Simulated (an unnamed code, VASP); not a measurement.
# ScF3 in two plane-wave programs, part 2 of 2

One calculation is typed for both programs; each brings its own data sets and cutoff. How far apart do they land?

VASP 6.6.1 and the unnamed code.

So far. Step 2 (VASP: relaxation of cell and atoms, HSE06): The gap is read on the k-mesh alone, so it is an upper bound where the band edges lie off the mesh. The k-mesh is coarse for exact exchange; levels may shift by about 0.1 eV on a finer one.

**3. The unnamed code: relaxation of cell and atoms, HSE06**

Level of this step: the unnamed code beside VASP: Kohn-Sham DFT, plane waves, HSE06 (unnamed code).

The unnamed code runs on its default PAW (the set named soft_2) files.

The same cell, functional, mesh and smearing now go to the unnamed code, which takes its cutoff from its data sets.

input.yaml

```yaml
crystal:
  lattice:
    - [4.0521798115, 0.0, 0.0]
    - [0.0, 4.0521798115, 0.0]
    - [0.0, 0.0, 4.0521798115]
  atoms:
    - { symbol: Sc, position: [0.0, 0.0, 0.0] }
    - { symbol: F, position: [0.0, 0.0, 0.5] }
    - { symbol: F, position: [0.0, 0.5, 0.0] }
    - { symbol: F, position: [0.5, 0.0, 0.0] }
hamiltonian:
  xc: { exchange: pbe, correlation: pbe, exx: { coeff: 0.25, omega: 0.2 } }
  pseudopotentials: { kind: paw }
kpoints:
  mp_grid: { grid: [4, 4, 4] }
scf:
  occupations: { method: gaussian, width: 0.03 }
relax:
  f_tol: 0.01
  max_steps: 60
  cell: { stress_tol: 0.05 }
output:
  forces: true
  stress: true
  write_density: true
  write_potential: true
  elf: true
  volumetric_format: npy
```

Command:

```console
$ dft run input.yaml --threads 4 --pin off --max-ram 9216MiB --backend cpu --events-out ev --progress --plain --runs-dir out
```

Numbers of over 12 decimals in the logs are rounded to 6 here.

The log of the run:

```text
Engine: dft, x86_64-unknown-linux-gnu
Pseudopotentials: kind: paw
Pseudopotential: Sc, paw, valence charge 11, recommended cutoff 420 eV (normal), Sc.paw
Pseudopotential: F, paw, valence charge 7, recommended cutoff 420 eV (normal), F.paw
Functional definition: unnamed
  parameter a_1 = 0.25
  parameter omega_1 = 0.2/angstrom
  exchange = pbe_x + (-a_1)*pbe_x_sr(omega_1) + a_1*exact_x_sr(omega_1)
  correlation = pbe_c
Crystal: 4 atoms, lattice volume = 66.537 Å³
Basis set: ecut = 420 eV, 1309 PW (Γ), exchange–correlation on 60×60×60 points (8 copies of the dense FFT grid, shifted against one another)
Bands: 20, of which v1, the nominal top of the filled ones, is band 16 counted from 1 (15 counted from 0)
Symmetry: 48 space group operations
Space group: Pm-3m (ITA 221), of the structure as read, at distance tolerance 4.1e-5 Å
k-points: 10 of 64
Non-local potential: Sc, projectors of the file, l = 0: 3, l = 1: 2, l = 2: 3, l = 3: 1
Non-local potential: F, projectors of the file, l = 0: 2, l = 1: 2, l = 2: 1
PAW form: soft (Blöchl's): semilocal exchange-correlation on the pseudo side does not see the compensation charge
PAW frozen core: Sc, regenerated for the run's functional, and the local potential with it (the file was generated under x = pbe(κ = 0.804, μ = 0.219515), c = pbe(β = 0.066725))
PAW frozen core: F, regenerated for the run's functional, and the local potential with it (the file was generated under x = pbe(κ = 0.804, μ = 0.219515), c = pbe(β = 0.066725))
PAW one-centre angular grid: Sc, 590 points (default); XC on 64 Gauss nodes
PAW one-centre angular grid: F, 110 points (default); XC on 64 Gauss nodes
Initial density: superposition of atomic densities (neutral atoms: chi_scale 0, normalization atom), corrected by the library's trained network
Initial wavefunctions: pseudopotential atomic-orbital guess
Functional: x = pbe(κ = 0.804, μ = 0.219515), c = pbe(β = 0.066725), warm-up for x = pbe(κ = 0.804, μ = 0.219515) + 0.25 (exact − pbe) at short range (hse, ω = 0.2 Å⁻¹), c = pbe(β = 0.066725)
SCF iter   1: F=—  HF=-4568.459030 eV  |F-HF|=—  |Δ(HF+E_count)|=         —  Δρ=5.97e-4  dr2=7.45e-5  ethr=1.77e-3  ⟨swp⟩=2.0  Hψ=1217  notcnv=0
preconditioner: auto → none  [insulator: Δε(μ)=6.192 eV  Ē_g=17.047 eV  σ=0.030 eV  W_gap=1.00  n_scr=18 (ndim 8)  ℏωp=24.9 eV  f_vac=0.296  D(μ)=0.00/eV (n_scr^D=0)]
SCF iter   2: F=-4568.459425 eV  HF=-4568.459332 eV  |F-HF|=9.25e-5  |Δ(HF+E_count)|=   3.02e-4  Δρ=2.90e-4  dr2=1.65e-5  ethr=2.33e-7  ⟨swp⟩=4.0  Hψ=561  notcnv=0  defer=1
SCF 1 stopped early in 2 iterations: F = -4568.459425 eV  dr2 = 1.65e-5
  greatest PAW one-centre occupation: 0.998 electrons in one spin orbital (limit 2), on the Sc atom at site 0 (counted from 0), in its partial waves of l = 0
Initial density: handed on by an earlier stage of this run
Initial wavefunctions: those handed on with the density
Functional: x = pbe(κ = 0.804, μ = 0.219515) + 0.25 (exact − pbe) at short range (hse, ω = 0.2 Å⁻¹), c = pbe(β = 0.066725)
Exchange kernel: α = 0.2500, screened, ω = 0.2000 Å⁻¹, Wigner–Seitz truncation, v(0) = 1115.1413 eV·Å³, q-mesh 4×4×4, nearest image of the exchange supercell L = 16.21 Å, pair-density grid 20×20×20, without the augmentation charges, whose exchange is taken in its separable form by FFT convolution over the k-point mesh (sized by the pseudopotential files, 30×30×30 at the most), smooth part of the exact exchange by density-matrix convolution
Frozen-core exchange: fock
SCF iter   1: F=—  HF=-4568.544752 eV  |F-HF|=—  |Δ(HF+E_count)|=         —  Δρ=1.42e-2  dr2=1.81e-1  ethr=5.15e-7  ⟨swp⟩=8.6  Hψ=1016  notcnv=0
preconditioner: auto → none  [insulator: Δε(μ)=9.427 eV  Ē_g=20.734 eV  σ=0.030 eV  W_gap=1.00  n_scr=18 (ndim 8)  ℏωp=24.9 eV  f_vac=0.296  D(μ)=0.00/eV (n_scr^D=0)]
SCF iter   2: F=—  HF=-4568.487660 eV  |F-HF|=—  |Δ(HF+E_count)|=   5.71e-2  Δρ=9.51e-3  dr2=2.29e-2  ethr=5.15e-7  ⟨swp⟩=5.7  Hψ=910  notcnv=0  defer=1
SCF iter   3: F=—  HF=-4568.497831 eV  |F-HF|=—  |Δ(HF+E_count)|=   1.02e-2  Δρ=2.95e-3  dr2=4.22e-3  ethr=5.15e-7  ⟨swp⟩=5.4  Hψ=763  notcnv=0
SCF iter   4: F=—  HF=-4568.496171 eV  |F-HF|=—  |Δ(HF+E_count)|=   1.66e-3  Δρ=1.27e-3  dr2=6.29e-4  ethr=5.15e-7  ⟨swp⟩=4.3  Hψ=620  notcnv=0  defer=1
SCF iter   5: F=—  HF=-4568.497556 eV  |F-HF|=—  |Δ(HF+E_count)|=   1.39e-3  Δρ=1.03e-3  dr2=5.41e-4  ethr=5.15e-7  ⟨swp⟩=4.4  Hψ=604  notcnv=0  defer=1
iter 6 solved again at ethr=5.58e-9 eV; its pass at ethr=5.15e-7 eV (dr2=1.79e-6 eV) is discarded
SCF iter   6: F=-4568.497379 eV  HF=-4568.497381 eV  |F-HF|=1.37e-6  |Δ(HF+E_count)|=   1.76e-4  Δρ=9.29e-5  dr2=1.05e-5  ethr=5.58e-9  ⟨swp⟩=2.5  Hψ=919  notcnv=0
SCF 2 stopped early in 6 iterations: F = -4568.497379 eV  dr2 = 1.05e-5
hybrid outer 1: dexx = +2.067e-2 eV, tail = 4.05e-5 eV
Exchange kernel: α = 0.2500, screened, ω = 0.2000 Å⁻¹, Wigner–Seitz truncation, v(0) = 1115.1413 eV·Å³, q-mesh 4×4×4, nearest image of the exchange supercell L = 16.21 Å, pair-density grid 20×20×20, without the augmentation charges, whose exchange is taken in its separable form by FFT convolution over the k-point mesh (sized by the pseudopotential files, 30×30×30 at the most), smooth part of the exact exchange by density-matrix convolution
Frozen-core exchange: fock
[...]
Frozen-core exchange: fock
SCF iter   1: F=—  HF=-4568.497504 eV  |F-HF|=—  |Δ(HF+E_count)|=         —  Δρ=2.36e-6  dr2=3.08e-9  ethr=3.70e-10  ⟨swp⟩=6.8  Hψ=576  notcnv=0
preconditioner: auto → none  [insulator: Δε(μ)=8.731 eV  Ē_g=20.247 eV  σ=0.030 eV  W_gap=1.00  n_scr=18 (ndim 8)  ℏωp=24.9 eV  f_vac=0.308  D(μ)=0.00/eV (n_scr^D=0)]
SCF iter   2: F=—  HF=-4568.497504 eV  |F-HF|=—  |Δ(HF+E_count)|=  9.43e-10  Δρ=4.41e-7  dr2=1.95e-10  ethr=8.08e-12  ⟨swp⟩=3.9  Hψ=458  notcnv=0
SCF iter   3: F=-4568.497504 eV  HF=-4568.497504 eV  |F-HF|=2.64e-11  |Δ(HF+E_count)|=  9.37e-10  Δρ=2.69e-7  dr2=3.29e-11  ethr=1.00e-12  ⟨swp⟩=4.6  Hψ=433  notcnv=0
SCF 4 converged in 3 iterations: F = -4568.497504 eV  dr2 = 3.29e-11
  Residual-converged pass: ⟨swp⟩=3.1  Hψ=453  notcnv=0  max |occ|·‖R‖ = 1.3e-7 eV (tolerance 1.3e-7 eV)  dr2=3.32e-11  dr2_onsite=4.25e-12  max |Δocc| = 0.0e0
hybrid outer 3: dexx = +1.358e-9 eV, tail = 9.44e-11 eV, Δε = 7.22e-5 eV (about 4.91e-6 eV left of the loop's levels)
relax step   1: F+E_penalty+E_count = -4568.49750355 eV  Δ(F+E_penalty+E_count) = +0.000e0 eV  max|allowed force component| = 6.462e-29 eV/Å  Δτ_max = 0.0000 Å  P = -1.258 GPa  Ω = 66.537 Å³  (17 SCF iters, accepted)
[...]
relax step   2: F+E_penalty+E_count = -4568.50157565 eV  Δ(F+E_penalty+E_count) = -4.072e-3 eV  max|allowed force component| = 3.281e-30 eV/Å  Δτ_max = 0.0000 Å  P = -0.356 GPa  Ω = 65.928 Å³  energy of the carried Pulay correction = +9.917e-4 eV  (15 SCF iters, accepted)
[...]
relax step   3: F+E_penalty+E_count = -4568.50222381 eV  Δ(F+E_penalty+E_count) = -6.482e-4 eV  max|allowed force component| = 3.829e-30 eV/Å  Δτ_max = 0.0000 Å  P = +0.006 GPa  Ω = 65.691 Å³  energy of the carried Pulay correction = +1.380e-3 eV  (12 SCF iters, accepted)
[...]
relax step   4: F+E_penalty+E_count = -4568.50103576 eV  Δ(F+E_penalty+E_count) = +1.188e-3 eV  max|allowed force component| = 1.964e-30 eV/Å  Δτ_max = 0.0000 Å  P = -0.054 GPa  Ω = 65.691 Å³  stress off target by 5.39e-2 GPa  SCF on the basis re-selected at this cell (its energy is not comparable with the rows above)  (9 SCF iters)
[...]
relax step   5: F+E_penalty+E_count = -4568.50109884 eV  Δ(F+E_penalty+E_count) = -6.308e-5 eV  max|allowed force component| = 3.792e-30 eV/Å  Δτ_max = 0.0000 Å  P = +0.001 GPa  Ω = 65.656 Å³  energy of the carried Pulay correction = +5.725e-5 eV  (8 SCF iters, accepted)
[...]
relax step   6: F+E_penalty+E_count = -4568.50109884 eV  Δ(F+E_penalty+E_count) = -2.819e-11 eV  max|allowed force component| = 6.968e-30 eV/Å  Δτ_max = 0.0000 Å  P = -0.001 GPa  Ω = 65.656 Å³  stress off target by 7.79e-4 GPa  SCF on the basis re-selected at this cell (its energy is not comparable with the rows above)  (4 SCF iters)
basis re-selected at this cell: Δ(F+E_penalty+E_count) = -2.819e-11 eV, ΔP = -0.001 GPa vs the last step (what re-selecting the basis moved, of the pressure what is left beyond the Pulay correction that the steps carried, after the strain that the cell walked since its last selection, with what the two solves' SCF thresholds leave and, on support functions, any second-order correction that the steps lacked; it is no  [...]
hybrid SCF converged: 2 outer / 4 inner (+0 warm-up), last move |dexx| = 1.71e-13 eV, tail = 1.13e-12 eV
Stability not checked: this state was not tested for a lower state beside it, because the functional holds exact exchange (a hybrid, or Hartree-Fock), whose exchange loop this test does not read (fock_operator; see scf.lower_state_search)
Free energy (F): -4568.501099 eV
Frozen-core exchange: fock
Harris-Foulkes:  -4568.501099 eV  (|F-HF|=9.09e-13)
Internal energy: -4568.501099 eV  (E = F + TS)
E sigma→0 (E₀):  -4568.501099 eV
Fermi energy:    2.422198 eV
--- Per-component energies (eV) ---
  E_band       = -469.564114
  E_kinetic    = 887.406312
  E_local      = -3385.379581  (includes V_loc(G=0)·N_el)
  E_nonlocal   = 290.589805
  E_hartree    = 1282.194948
  E_xc         = -276.350305
  E_vxc        = -347.678062  (∫ρ·V_xc dr)
  E_exx        = -114.592096  (= α·E_x^exact, valence–valence)
  E_paw        = -1510.302934  (= ΣΔE_a)
  E_vpaw       = -249.714623  (= ΣTr[D̂ρ^β])
  E_aug_tail   = 0.006305  (compensation charges beyond the density's cutoff)
  E_ewald      = -1741.820301
  E_core_change = -0.253251  (= ΣΔE_core)
  E_smearing   = -0.000000  (= −TS)
  E_closure    = -0.000000  (closes the sum)
  Σ components = -4568.501099   (vs F -4568.501099, Δ=0.00e0)
--- Forces (eV/Å), atoms counted from 1 ---
  atom   1  Sc    -0.00000000    -0.00000000     0.00000000
  atom   2  F      0.00000000    -0.00000000     0.00000000
  atom   3  F     -0.00000000     0.00000000     0.00000000
  atom   4  F      0.00000000    -0.00000000     0.00000000
  max |Σ_I F_I| component: 8.74e-30 eV/Å
--- Stress (GPa, compression-positive) ---
       -0.000779       0.000000       0.000000
        0.000000      -0.000779       0.000000
        0.000000       0.000000      -0.000779
  P = ⅓ Tr σ = -0.0008 GPa (-0.008 kbar)
--- Band table (eV; the first three rows and the last of 10) ---
  k-point 0: bands = [... 12 lower, -2.5764, -2.4937, -2.4937, -2.4937, 6.8251, 6.8251]
  k-point 1: bands = [... 12 lower, -2.7985, -2.6347, -2.5180, -2.5180, 6.8470, 7.2711]
  k-point 2: bands = [... 12 lower, -3.1031, -2.6922, -2.5164, -2.5164, 6.8692, 7.7251]
  k-point 9: bands = [... 12 lower, -4.2143, -1.9828, -1.9828, -1.9828, 8.4872, 8.4872]
  guard bands above this table: 2 of the run's 20 bands. The solve was not asked for them (output.publish_guard_bands: true or output.eigenvalues: true publishes all)
--- Relaxed structure (4 steps of the walk, 4 accepted, 2 SCFs on fresh bases) ---
  F+E_penalty+E_count = -4568.50109884 eV   max|allowed force component| = 6.968e-30 eV/Å   (the final SCF, on the basis selected at the relaxed cell)
  cell:  # Å, volume = 65.6561 Å³
    - [4.034209, 0, 0]
    - [0, 4.034209, 0]
    - [0, 0, 4.034209]
  atoms:
    - { symbol: Sc, position: [0, 0, 0] }
    - { symbol: F, position: [0, 0, 0.5] }
    - { symbol: F, position: [0, 0.5, 0] }
    - { symbol: F, position: [0.5, 0, 0] }
```

Elapsed: 18 s, on 4 threads of AMD EPYC 9R45, shared host; peak memory 1.1 GiB; 56 s of CPU time.

**4. Comparison**

Known differences besides the PAW data sets themselves: exact exchange at q = 0 is treated differently, which shows on coarse meshes; VASP keeps PBE cores, the unnamed code makes them for the functional; both relaxations stop at a tolerance, which leaves soft axes loose, and VASP keeps its plane-wave basis; the cutoff is 420 eV in the unnamed code and 520 eV in VASP; the unnamed code adds a Pulay correction to the stress that steers its cell, VASP none; VASP takes a coarser grid for exact exchange (PRECFOCK = Fast). Total energies have different zeros and are not compared.

Compared:

```tsv
quantity	unnamed code	VASP	difference
volume (Å³)	65.66	66.17	-0.78 %
edge a after relaxation, in the typed setting (Å)	4.034	4.045	-0.26 %
```

The walks stopped with 0.00 GPa left in the unnamed code and 0.01 GPa in VASP; each walk ends within a tolerance, so the volume difference is uncertain by about these residues over the bulk modulus, most in soft cells.

**5. What came out**

| Item | Value |
| --- | --- |
| difference in volume (relaxation of cell and atoms, HSE06) | -0.78 % |

**Reading.** The difference in volume is -0.78 % (relaxation of cell and atoms, HSE06), within the 1.2 % picked in this series as the mark of a large difference, as far as the stopping tolerances let one tell. Differences of this kind measure data sets and numerical settings, not the functional's error against experiment.

[Lines on the potential files, build, host, timing and source positions are cut from VASP's logs without a mark.]

[Logs are printed without paths, hosts, clocks, repeated set-up lines and the standing remarks that a program may print on its own settings, such as how far it seeks lower states.]

[Hosts, paths, dates, database ids (printed as entryN), source tags and the programs' standing remarks are cut or masked in the printed files.]
